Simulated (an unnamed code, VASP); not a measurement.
# K2PdBr4 (P4/mmm) in two plane-wave programs

Wanted: the spread between two codes on one cell, functional and k mesh. The cell is taken from a series of runs on this material, whose earlier steps may have relaxed, scaled, displaced or heated it; both programs get it as it stands.

Calculated with the unnamed code; plane waves, with VASP 6.6.1 beside it; HSE06.

### 1. The structure

The structure is tetragonal, space group P4/mmm (No. 123). Conventional cell: a = 7.514 Å, b = 7.514 Å, c = 4.382 Å, α = 90.00°, β = 90.00°, γ = 90.00°. K has 8 Br at 3.45 Å nearest. Pd has 4 Br at 2.44 Å nearest. Nearest to Br lie 1 Pd at 2.44 Å and 4 K at 3.45 Å. Farther neighbours and most contacts between anions are not listed.

### 2. The unnamed code: single point, HSE06

The unnamed code runs on its default PAW (the set named soft_2) files.

With cell and atoms fixed, the geometry can't cause a difference; cores, projectors, grids and the points listed under the comparison can.

input.yaml reads:

```yaml
crystal:
  lattice:
    - [7.51419106, 0.0, 0.0]
    - [0.0, 7.51419106, 0.0]
    - [0.0, 0.0, 4.38176259]
  atoms:
    - { symbol: K, position: [-5.126113853132e-35, 0.5, 0.5] }
    - { symbol: K, position: [0.5, -3.297994919832e-20, 0.5] }
    - { symbol: Pd, position: [5.766878084773e-35, -3.297994919832e-20, 0.0] }
    - { symbol: Br, position: [0.7707950706452, 0.7707950706452, 0.0] }
    - { symbol: Br, position: [0.2292049293548, 0.2292049293548, 0.0] }
    - { symbol: Br, position: [0.7707950706452, 0.2292049293548, 0.0] }
    - { symbol: Br, position: [0.2292049293548, 0.7707950706452, 0.0] }
basis:
  ecutwfc: 420.0
  ecutrho_ratio: 4
  xc_grid: 2
  fft_grid_basis: typed
  precision: f64
kpoints:
  mp_grid: { grid: [2, 2, 3] }
  band_path: { path: [VBM, CBM], npoints: 1 }
hamiltonian:
  xc: hse06
  pseudopotentials: { kind: paw }
scf:
  max_iter: 60
  occupations: { method: fixed }
output:
  forces: true
checkpoint:
  write: "../host.hyb.run"
  compress: false
  write_wavefunctions: true
  write_every: 100000
```

The run is started by

```
dft run input.yaml --threads 32 --pin off --max-ram 131891MiB --backend cuda --events-out ev --progress --plain --runs-dir out
```

Numbers of over 12 decimals in the logs are rounded to 6 here.

What it wrote:

```text
Engine: dft, aarch64-unknown-linux-gnu
Pseudopotentials: kind: paw
Pseudopotential: K, paw, valence charge 9, recommended cutoff 420 eV (normal), K.paw
Pseudopotential: Pd, paw, valence charge 18, recommended cutoff 420 eV (normal), Pd.paw
Pseudopotential: Br, paw, valence charge 7, recommended cutoff 420 eV (normal), Br.paw
Functional definition: HSE06
  parameter a = 0.25
  parameter omega = 0.11/bohr
  exchange = pbe_x - a*pbe_x_sr(omega) + a*exact_x_sr(omega)
  correlation = pbe_c
davidson cushion auto → on  (no smearing: the cushion is to keep the highest requested band from converging to the state above it; pin scf.eigensolver.cushion to override)
device memory: the entry about to start is reckoned to put 5.3 GiB on a device that reports 183.5 GiB free
GPU FFT provider: cuFFT
GPU libraries: cuBLAS 13.8.1, cuFFT 12.4.0, cuSOLVER 12.3.2
Crystal: 7 atoms, lattice volume = 247.408 Å³
Basis set: ecut = 420 eV, 4863 PW (Γ), exchange–correlation on 108×108×60 points (8 copies of the dense FFT grid, shifted against one another)
Bands: 39, of which v1, the nominal top of the filled ones, is band 32 counted from 1 (31 counted from 0)
Symmetry: 16 space group operations
Space group: P4/mmm (ITA 123), of the structure as read, at distance tolerance 6.3e-5 Å
k-points: 6 of 12
Non-local potential: K, projectors of the file, l = 0: 3, l = 1: 2, l = 2: 2
Non-local potential: Pd, projectors of the file, l = 0: 2, l = 1: 2, l = 2: 2, l = 3: 1
Non-local potential: Br, projectors of the file, l = 0: 2, l = 1: 2, l = 2: 2
PAW form: soft (Blöchl's): semilocal exchange-correlation on the pseudo side does not see the compensation charge
PAW frozen core: K, regenerated for the run's functional, and the local potential with it (the file was generated under x = pbe(κ = 0.804, μ = 0.219515), c = pbe(β = 0.066725))
PAW frozen core: Pd, regenerated for the run's functional, and the local potential with it (the file was generated under x = pbe(κ = 0.804, μ = 0.219515), c = pbe(β = 0.066725))
PAW frozen core: Br, regenerated for the run's functional, and the local potential with it (the file was generated under x = pbe(κ = 0.804, μ = 0.219515), c = pbe(β = 0.066725))
PAW one-centre angular grid: K, 110 points (default); XC on 64 Gauss nodes
PAW one-centre angular grid: Pd, 590 points (default); XC on 64 Gauss nodes
PAW one-centre angular grid: Br, 110 points (default); XC on 64 Gauss nodes
Initial density: superposition of atomic densities (neutral atoms: chi_scale 0, normalization atom), corrected by the library's trained network
Initial wavefunctions: pseudopotential atomic-orbital guess
GPU buffer pool allocated for 87480 grid points (all kernels)
GPU transforms: local potential and band sums: pruned to the plane-wave sphere, on 54×54×30
Functional: x = pbe(κ = 0.804, μ = 0.219515), c = pbe(β = 0.066725), warm-up for x = pbe(κ = 0.804, μ = 0.219515) + 0.25 (exact − pbe) at short range (hse, ω = 0.207870 Å⁻¹), c = pbe(β = 0.066725); HSE06 as pw.x's `hse` composes it (authors' and Libxc's form: `xc: wpbeh`)
SCF iter   1: F=—  HF=-21189.425223 eV  |Δ(HF+E_count)|=         —  Δρ=1.28e-3  dr2=4.30e-3  Hψ=1175
preconditioner: auto → none  [insulator: Δε(μ)=1.295 eV  Ē_g=11.641 eV  n_scr=38 (ndim 8)  ℏωp=17.0 eV  f_vac=0.149]
SCF iter   2: F=—  HF=-21189.427482 eV  |Δ(HF+E_count)|=   2.26e-3  Δρ=5.43e-4  dr2=8.82e-4  Hψ=878
SCF iter   3: F=—  HF=-21189.427815 eV  |Δ(HF+E_count)|=   3.34e-4  Δρ=5.96e-4  dr2=1.41e-3  Hψ=717
iter 4 solved again at ethr=3.96e-8 eV; its pass at ethr=1.38e-6 eV (dr2=2.54e-5 eV) is discarded
SCF iter   4: F=-21189.427667 eV  HF=-21189.427603 eV  |Δ(HF+E_count)|=   2.12e-4  Δρ=1.50e-4  dr2=2.52e-5  Hψ=1160
SCF 1 stopped early in 4 iterations: F = -21189.427667 eV  dr2 = 2.52e-5
  greatest PAW one-centre occupation: 0.999 electrons in one spin orbital (limit 2), on the Pd atom at site 2 (counted from 0), in its partial waves of l = 0
device memory: the entry about to start is reckoned to put 5.8 GiB (of the 5.9 GiB reckoned in all, the device holds 0.1 GiB already) on a device that reports 183.4 GiB free
GPU FFT provider: cuFFT
GPU libraries: cuBLAS 13.8.1, cuFFT 12.4.0, cuSOLVER 12.3.2
Initial density: handed on by an earlier stage of this run
Initial wavefunctions: those handed on with the density
GPU buffer pool allocated for 87480 grid points (all kernels)
GPU transforms: local potential and band sums: pruned to the plane-wave sphere, on 54×54×30
Functional: x = pbe(κ = 0.804, μ = 0.219515) + 0.25 (exact − pbe) at short range (hse, ω = 0.207870 Å⁻¹), c = pbe(β = 0.066725); HSE06 as pw.x's `hse` composes it (authors' and Libxc's form: `xc: wpbeh`)
Exchange kernel: α = 0.2500, screened, ω = 0.2079 Å⁻¹, Wigner–Seitz truncation, v(0) = 1019.9236 eV·Å³, q-mesh 2×2×3, nearest image of the exchange supercell L = 13.15 Å, pair-density grid 36×36×20, without the augmentation charges, whose exchange is taken in its separable form by FFT convolution over the k-point mesh (sized by the pseudopotential files, 54×54×30 at the most), smooth part of the exact exchange by den
Frozen-core exchange: fock
SCF iter   1: F=—  HF=-21201.834508 eV  |Δ(HF+E_count)|=         —  Δρ=4.93e-3  dr2=2.74e-2  Hψ=1412
[...]
Residual-converged pass: ⟨swp⟩=4.0  Hψ=751  notcnv=0  max |occ|·‖R‖ = 6.3e-6 eV (tolerance 6.7e-6 eV)  dr2=6.72e-6  dr2_onsite=2.13e-8  max |Δocc| = 0.0e0
  greatest PAW one-centre occupation: 1.001 electrons in one spin orbital (limit 2), on the Pd atom at site 2 (counted from 0), in its partial waves of l = 0
hybrid outer 1: dexx = +2.531e-2 eV, tail = 1.18e-4 eV
GPU FFT provider: cuFFT
GPU libraries: cuBLAS 13.8.1, cuFFT 12.4.0, cuSOLVER 12.3.2
GPU buffer pool allocated for 87480 grid points (all kernels)
GPU transforms: local potential and band sums: pruned to the plane-wave sphere, on 54×54×30
Exchange kernel: α = 0.2500, screened, ω = 0.2079 Å⁻¹, Wigner–Seitz truncation, v(0) = 1019.9236 eV·Å³, q-mesh 2×2×3, nearest image of the exchange supercell L = 13.15 Å, pair-density grid 36×36×20, without the augmentation charges, whose exchange is taken in its separable form by FFT convolution over the k-point mesh (sized by the pseudopotential files, 54×54×30 at the most), smooth part of the exact exchange by den
Frozen-core exchange: fock
SCF iter   1: F=—  HF=-21201.845399 eV  |Δ(HF+E_count)|=         —  Δρ=6.97e-5  dr2=3.76e-6  Hψ=588
preconditioner: auto → none  [insulator: Δε(μ)=2.706 eV  Ē_g=13.370 eV  n_scr=38 (ndim 8)  ℏωp=17.0 eV  f_vac=0.158]
SCF iter   2: F=—  HF=-21201.845399 eV  |Δ(HF+E_count)|=   2.26e-7  Δρ=2.23e-5  dr2=6.00e-7  Hψ=736
SCF iter   3: F=—  HF=-21201.845400 eV  |Δ(HF+E_count)|=   1.16e-6  Δρ=7.94e-6  dr2=1.36e-7  Hψ=738
SCF iter   4: F=—  HF=-21201.845400 eV  |Δ(HF+E_count)|=   3.52e-8  Δρ=2.10e-6  dr2=1.25e-8  Hψ=624
SCF iter   5: F=-21201.845400 eV  HF=-21201.845400 eV  |Δ(HF+E_count)|=   2.72e-8  Δρ=1.65e-6  dr2=6.15e-9  Hψ=768
SCF 3 converged in 5 iterations: F = -21201.845400 eV  dr2 = 6.15e-9
  Residual-converged pass: ⟨swp⟩=3.0  Hψ=583  notcnv=0  max |occ|·‖R‖ = 7.9e-7 eV (tolerance 8.3e-7 eV)  dr2=6.13e-9  dr2_onsite=1.96e-10  max |Δocc| = 0.0e0
hybrid outer 2: dexx = +2.287e-6 eV, tail = 1.00e-7 eV, Δε = 3.30e-3 eV (about 9.89e-5 eV left of the loop's levels), ΔF = 3.48e-3 eV/Å (tail 9.18e-4)
device memory: the entry about to start is reckoned to put 1.4 GiB on a device that reports 183.5 GiB free
NSCF: frozen V_eff on 40 k-points, pencils in batches of 32, up to order 172
device memory: the entry about to start is reckoned to put 1.3 GiB on a device that reports 183.5 GiB free
NSCF: frozen V_eff on 40 k-points, pencils in batches of 32, up to order 172
device memory: the entry about to start is reckoned to put 1.3 GiB on a device that reports 183.5 GiB free
NSCF: frozen V_eff on 40 k-points, pencils in batches of 32, up to order 172
device memory: the entry about to start is reckoned to put 1.4 GiB on a device that reports 183.5 GiB free
NSCF: frozen V_eff on 40 k-points, pencils in batches of 32, up to order 172
device memory: the entry about to start is reckoned to put 1.1 GiB on a device that reports 183.5 GiB free
NSCF: frozen V_eff on 3 k-points
device memory: the entry about to start is reckoned to put 1.1 GiB on a device that reports 183.5 GiB free
NSCF: frozen V_eff on 12 k-points
device memory: the entry about to start is reckoned to put 1.1 GiB on a device that reports 183.5 GiB free
NSCF: frozen V_eff on 12 k-points
device memory: the entry about to start is reckoned to put 1.1 GiB on a device that reports 183.5 GiB free
NSCF: frozen V_eff on 12 k-points
device memory: the entry about to start is reckoned to put 1.1 GiB on a device that reports 183.5 GiB free
NSCF: frozen V_eff on 5 k-points
device memory: the entry about to start is reckoned to put 1.0 GiB on a device that reports 183.5 GiB free
NSCF: frozen V_eff on 2 k-points
hybrid SCF converged: 2 outer / 13 inner (+4 warm-up), last move |dexx| = 2.29e-6 eV, tail = 1.00e-7 eV
Stability not checked: this state was not tested for a lower state beside it, because the functional holds exact exchange (a hybrid, or Hartree-Fock), whose exchange loop this test does not read (fock_operator; see scf.lower_state_search)
Free energy (F): -21201.845401 eV
Frozen-core exchange: fock
Harris-Foulkes:  -21201.845401 eV  (|F-HF|=4.69e-9)
Internal energy: -21201.845401 eV  (E = F + TS)
E sigma→0 (E₀):  -21201.845401 eV
Fermi energy:    1.252398 eV
--- Per-component energies (eV) ---
  E_band       = -855.512145
  E_kinetic    = 1555.645882
  E_local      = -6876.011612  (includes V_loc(G=0)·N_el)
  E_nonlocal   = 523.061090
  E_hartree    = 2723.861541
  E_xc         = -1184.030548
  E_vxc        = -761.738727  (∫ρ·V_xc dr)
  E_exx        = -172.247154  (= α·E_x^exact, valence–valence)
  E_paw        = -14453.405043  (= ΣΔE_a)
  E_vpaw       = -399.701140  (= ΣTr[D̂ρ^β])
  E_aug_tail   = 0.000205  (compensation charges beyond the density's cutoff)
  E_ewald      = -3316.428698
  E_core_change = -2.291065  (= ΣΔE_core)
  E_smearing   = -0.000000  (= −TS)
  E_closure    = -0.000001  (closes the sum)
  Σ components = -21201.845401   (vs F -21201.845401, Δ=3.64e-12)
--- Forces (eV/Å), atoms counted from 1 ---
  atom   1  K      0.00000000     0.00000000     0.00000000
  atom   2  K      0.00000000    -0.00000000     0.00000000
  atom   3  Pd     0.00000000     0.00000000     0.00000000
  atom   4  Br    -0.09309855    -0.09309855     0.00000000
  atom   5  Br     0.09309855     0.09309855     0.00000000
  atom   6  Br    -0.09309855     0.09309855     0.00000000
  [... 1 more lines of this table ...]
  max |Σ_I F_I| component: 2.78e-17 eV/Å
--- Band table (eV; the first three rows and the last of 6) ---
  k-point 0: bands = ["-86.1034", "-50.7733", "-50.7733", "-49.9324", "-29.5167", "-29.5159", "-13.6639", "-13.2809", "-13.2809", "-13.0586", "-11.6679", "-11.6679", "-11.6277", "-11.6198", "-11.5527"
  k-point 1: bands = ["-86.1034", "-50.7733", "-50.7733", "-49.9326", "-29.5137", "-29.5130", "-13.6811", "-13.1819", "-13.1819", "-13.0199", "-11.6940", "-11.6558", "-11.6558", "-11.6336", "-11.6336"
  k-point 2: bands = ["-86.1034", "-50.7733", "-50.7732", "-49.9324", "-29.5163", "-29.5163", "-13.6517", "-13.2891", "-13.2047", "-13.1454", "-11.6281", "-11.6238", "-11.6238", "-11.6218", "-11.6092"
  k-point 5: bands = ["-86.1034", "-50.7733", "-50.7733", "-49.9326", "-29.5133", "-29.5133", "-13.5470", "-13.2131", "-13.2131", "-13.1413", "-11.6569", "-11.6473", "-11.6464", "-11.6351", "-11.6226"
  guard bands above this table: 4 of the run's 39 bands. The solve was not asked for them (output.publish_guard_bands: true or output.eigenvalues: true publishes all)
```

The job ended after 38 s (1 × NVIDIA GB200 with 32 threads of Arm Neoverse V2, shared host).

### 3. VASP: single point, HSE06

The same cell, functional and mesh now go to VASP, with its own data sets.

Lines of VASP's logs that name or quote its potential files are left out.

The run reads the wave functions of an earlier VASP run, which isn't shown here.

INCAR reads:

```
SYSTEM = K2PdBr4
PREC = Accurate
ENCUT = 400
EDIFF = 1E-06
NELM = 100
ISMEAR = 0
SIGMA = 0.01
LREAL = .FALSE.
ALGO = Normal
LHFCALC = .TRUE.
AEXX = 0.25
GGA = PE
HFSCREEN = 0.208
LASPH = .TRUE.
NBANDS = 35
PRECFOCK = Fast
LORBIT = 11
LWAVE = .FALSE.
LCHARG = .FALSE.
ISIF = 2
```

POSCAR reads:

```
K2PdBr4
1.0
    7.5141910600      0.0000000000      0.0000000000
    0.0000000000      7.5141910600      0.0000000000
    0.0000000000      0.0000000000      4.3817625900
K Pd Br
2 1 4
Direct
    0.0000000000      0.5000000000      0.5000000000
    0.5000000000      0.0000000000      0.5000000000
    0.0000000000      0.0000000000      0.0000000000
    0.7708000000      0.7708000000      0.0000000000
    0.2292000000      0.2292000000      0.0000000000
    0.7708000000      0.2292000000      0.0000000000
    0.2292000000      0.7708000000      0.0000000000
```

KPOINTS reads:

```
Automatic mesh
0
Gamma
2 2 3
0 0 0
```

PAW data sets: K_sv, Pd and Br (PBE family, release 64).

The run is started by

```
export OMP_NUM_THREADS=3
mpirun -np 1 vasp_std
```

What it wrote:

```text
[banner, memory and clock lines left out]
running    1 mpi-ranks, on    1 nodes
 distrk:  each k-point on    1 cores,    1 groups
 distr:  one band on    1 cores,    1 groups
 Offloading initialized ...    1 GPUs detected
 POSCAR found type information on POSCAR K PdBr
 POSCAR found :  3 types and       7 ions
 LDA part: xc-table for (Slater+PW92), standard interpolation
 found WAVECAR, reading the header
 POSCAR, INCAR and KPOINTS ok, starting setup
 FFT: planning ... GRIDC
 FFT: planning ... GRID_SOFT
 FFT: planning ... GRID
 reading WAVECAR
 the WAVECAR file was read successfully
 initial charge from wavefunction
 entering main loop
       N       E                     dE             d eps       ncg     rms          rms(c)
DAV:   1    -0.267547481056E+02   -0.26755E+02   -0.93833E-01   435   0.628E+00    0.206E+00
DAV:   2    -0.267763250452E+02   -0.21577E-01   -0.87279E-02   517   0.126E+00    0.156E+00
DAV:   3    -0.267745861967E+02    0.17388E-02   -0.54065E-03   570   0.363E-01    0.959E-01
DAV:   4    -0.267738722316E+02    0.71397E-03   -0.11428E-03   498   0.163E-01    0.565E-01
DAV:   5    -0.267736866414E+02    0.18559E-03   -0.28408E-04   554   0.893E-02    0.330E-01
DAV:   6    -0.267736346162E+02    0.52025E-04   -0.73353E-05   506   0.422E-02    0.193E-01
DAV:   7    -0.267736210238E+02    0.13592E-04   -0.19852E-05   538   0.220E-02    0.114E-01
DAV:   8    -0.267736188428E+02    0.21810E-05   -0.67135E-06   458   0.132E-02    0.675E-02
DAV:   9    -0.267736193365E+02   -0.49368E-06   -0.26898E-06   389   0.830E-03
   1 F= -.26773619E+02 E0= -.26773619E+02  d E =-.341894E-31
```

(Continued in part 2 of 2.)

[Lines on the potential files, build, host, timing and source positions are cut from VASP's logs without a mark.]

[Logs are printed without paths, hosts, clocks, repeated set-up lines and the standing remarks that a program may print on its own settings, such as how far it seeks lower states.]

[Hosts, paths, dates, database ids (printed as entryN), source tags and the programs' standing remarks are cut or masked in the printed files.]

[VASP runs that did not converge can be left out without a line of their own.]
